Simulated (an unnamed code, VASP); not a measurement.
Na3Cd in VASP and in the unnamed code

```
CELL_PARAMETERS angstrom
0.01112 3.95202 3.87023
3.55982 0.18800 3.69336
3.71708 3.93241 0.03074
ATOMIC_POSITIONS crystal
Na 0.24285 0.25197 0.25414
Na 0.75546 0.74356 0.74917
Na 0.50597 0.50051 0.49660
Cd 0.99572 0.00395 0.00009
```

Change from the starting cell: all atoms moved at random, cell strained at random.

Alike in both runs: task single point; functional PBE; k mesh 8 × 10 × 8; occupations gaussian, width 0.1 eV; no spin polarisation.

```csv
,VASP,unnamed code
version,VASP 6.6.1,unnamed code
potentials or method,"VASP PAW PBE potentials, release 64 (Na_pv, Cd)","scalar-relativistic, plane waves, PAW"
plane-wave cutoff (eV),520,420
valence electrons in the cell,33,47
```

```tsv
	VASP	unnamed code	unnamed code less VASP
gap on the k mesh at the Fermi level (eV)	none	none	-
pressure (GPa)	2.3	2.3	-0.02
largest component of the traceless stress (GPa)	0.86	0.86	-0.004
rms of the force components (eV/Å)	0.037	0.037	-0.0002
```

Atom by atom the forces differ by 0.000 eV/Å (rms over components). A gap of «none» marks a metal or a gap that the smearing closes. The two sets of potentials don't hold the same shells in valence.
